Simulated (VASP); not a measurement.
# Bi: intraband terms of a metal's spectrum

Bi, P2_1/m (no. 11), 4 atoms in the cell. PBE, independent-particle dielectric function; PAW potentials Bi_d (PBE set).

## Input

INCAR.step1:
```
PREC = Accurate
ENCUT = 290
ISMEAR = 1
SIGMA = 0.1
EDIFF = 1E-7
LASPH = True
KPAR = 4
LWAVE = False
LCHARG = True
LMAXMIX = 4
```

INCAR.step2:
```
PREC = Accurate
ENCUT = 290
ISMEAR = 0
SIGMA = 0.3
EDIFF = 1E-6
LASPH = True
KPAR = 4
LWAVE = True
LCHARG = False
LMAXMIX = 4
ICHARG = 11
NBANDS = 56
NEDOS = 3000
OMEGAMAX = 30
CSHIFT = 0.1
```

INCAR.step3, as INCAR.step2 but for:
```
- LWAVE = True
+ LWAVE = False
+ LOPTICS = True
+ ALGO = None
+ NELM = 1
+ ISTART = 1
```

INCAR.step4, as INCAR.step3 but for:
```
+ WPLASMAI = 0.03
```

INCAR.step5 to INCAR.step6 change the same tag again: WPLASMAI = 0.1, 0.3.

INCAR.step7, as INCAR.step6 but for:
```
- WPLASMAI = 0.3
+ RTIME = 20
```

INCAR.step8, as INCAR.step7 but for:
```
- RTIME = 20
+ RTIME = 1
```

INCAR.step9, as INCAR.step8 but for:
```
- RTIME = 1
+ LNABLA = True
```

INCAR.step10, as INCAR.step9 but for:
```
- ISMEAR = 0
- LNABLA = True
+ ISMEAR = -5
```

KPOINTS.step1:
```
k-points
0
Gamma
  6 6 4
```

KPOINTS.step2:
```
k-points
0
Gamma
  5 5 4
```

POSCAR:
```
Bi
1.0
    4.6584121839      0.0000000000      0.0000000000
    0.0000000000      4.5263885800      0.0000000000
   -0.3459734563      0.0000000000      6.5119480672
Bi
4
Direct
    0.2513749200      0.2500000000      0.7487333800
    0.7486250800      0.7500000000      0.2512666200
    0.2498876900      0.2500000000      0.2488803300
    0.7501123100      0.7500000000      0.7511196700
```

Commands (each step's output is kept before the next begins):
```
cat potpaw_PBE.64/Bi_d/POTCAR > POTCAR
cp INCAR.step1 INCAR
cp KPOINTS.step1 KPOINTS
mpirun -np 4 vasp_std > vasp.out
cp INCAR.step2 INCAR
cp KPOINTS.step2 KPOINTS
mpirun -np 4 vasp_std > vasp.out
cp INCAR.step3 INCAR
mpirun -np 4 vasp_std > vasp.out
cp INCAR.step4 INCAR
mpirun -np 4 vasp_std > vasp.out
cp INCAR.step5 INCAR
mpirun -np 4 vasp_std > vasp.out
cp INCAR.step6 INCAR
mpirun -np 4 vasp_std > vasp.out
cp INCAR.step7 INCAR
mpirun -np 4 vasp_std > vasp.out
cp INCAR.step8 INCAR
mpirun -np 4 vasp_std > vasp.out
cp INCAR.step9 INCAR
mpirun -np 4 vasp_std > vasp.out
cp INCAR.step10 INCAR
mpirun -np 4 vasp_std > vasp.out
```

## Result

- Direct gap on the mesh (eV): 0.04
- Gap on the mesh (eV): -0.19
- Bands: 56

One ground state, settings moved in the last step alone:

| Settings | Plasma frequency (eV) | Im ε at 0.5 eV | Im ε at 1 eV | Im ε at 2 eV | Im ε at 4 eV | Time (s) |
|---|---|---|---|---|---|---|
| interband part alone | 9.61 | 218.0 | 16.3 | 1.7 | 0.3 | 16 |
| Drude term, WPLASMAI 0.03 | 9.61 | 240.1 | 19.1 | 2.1 | 0.4 | 18 |
| Drude term, WPLASMAI 0.1 | 9.61 | 289.1 | 25.5 | 2.9 | 0.5 | 17 |
| Drude term, WPLASMAI 0.3 | 9.61 | 381.1 | 41.8 | 5.1 | 0.7 | 16 |
| relaxation time RTIME 20 fs | 9.61 | 242.2 | 19.4 | 2.1 | 0.4 | 18 |
| relaxation time RTIME 1 fs | 9.61 | 396.1 | 58.8 | 8.6 | 1.2 | 17 |
| transversal form (LNABLA) | 9.64 | 220.2 | 16.5 | 1.7 | 0.3 | 15 |
| tetrahedron method | – | – | – | – | – | no result |

Limits: Spin-orbit coupling is left out, which can matter with atoms this heavy.

VASP 6.6.1 took 221 s on 4 cores (AMD EPYC 7R43 (Zen 3)), a shared host.
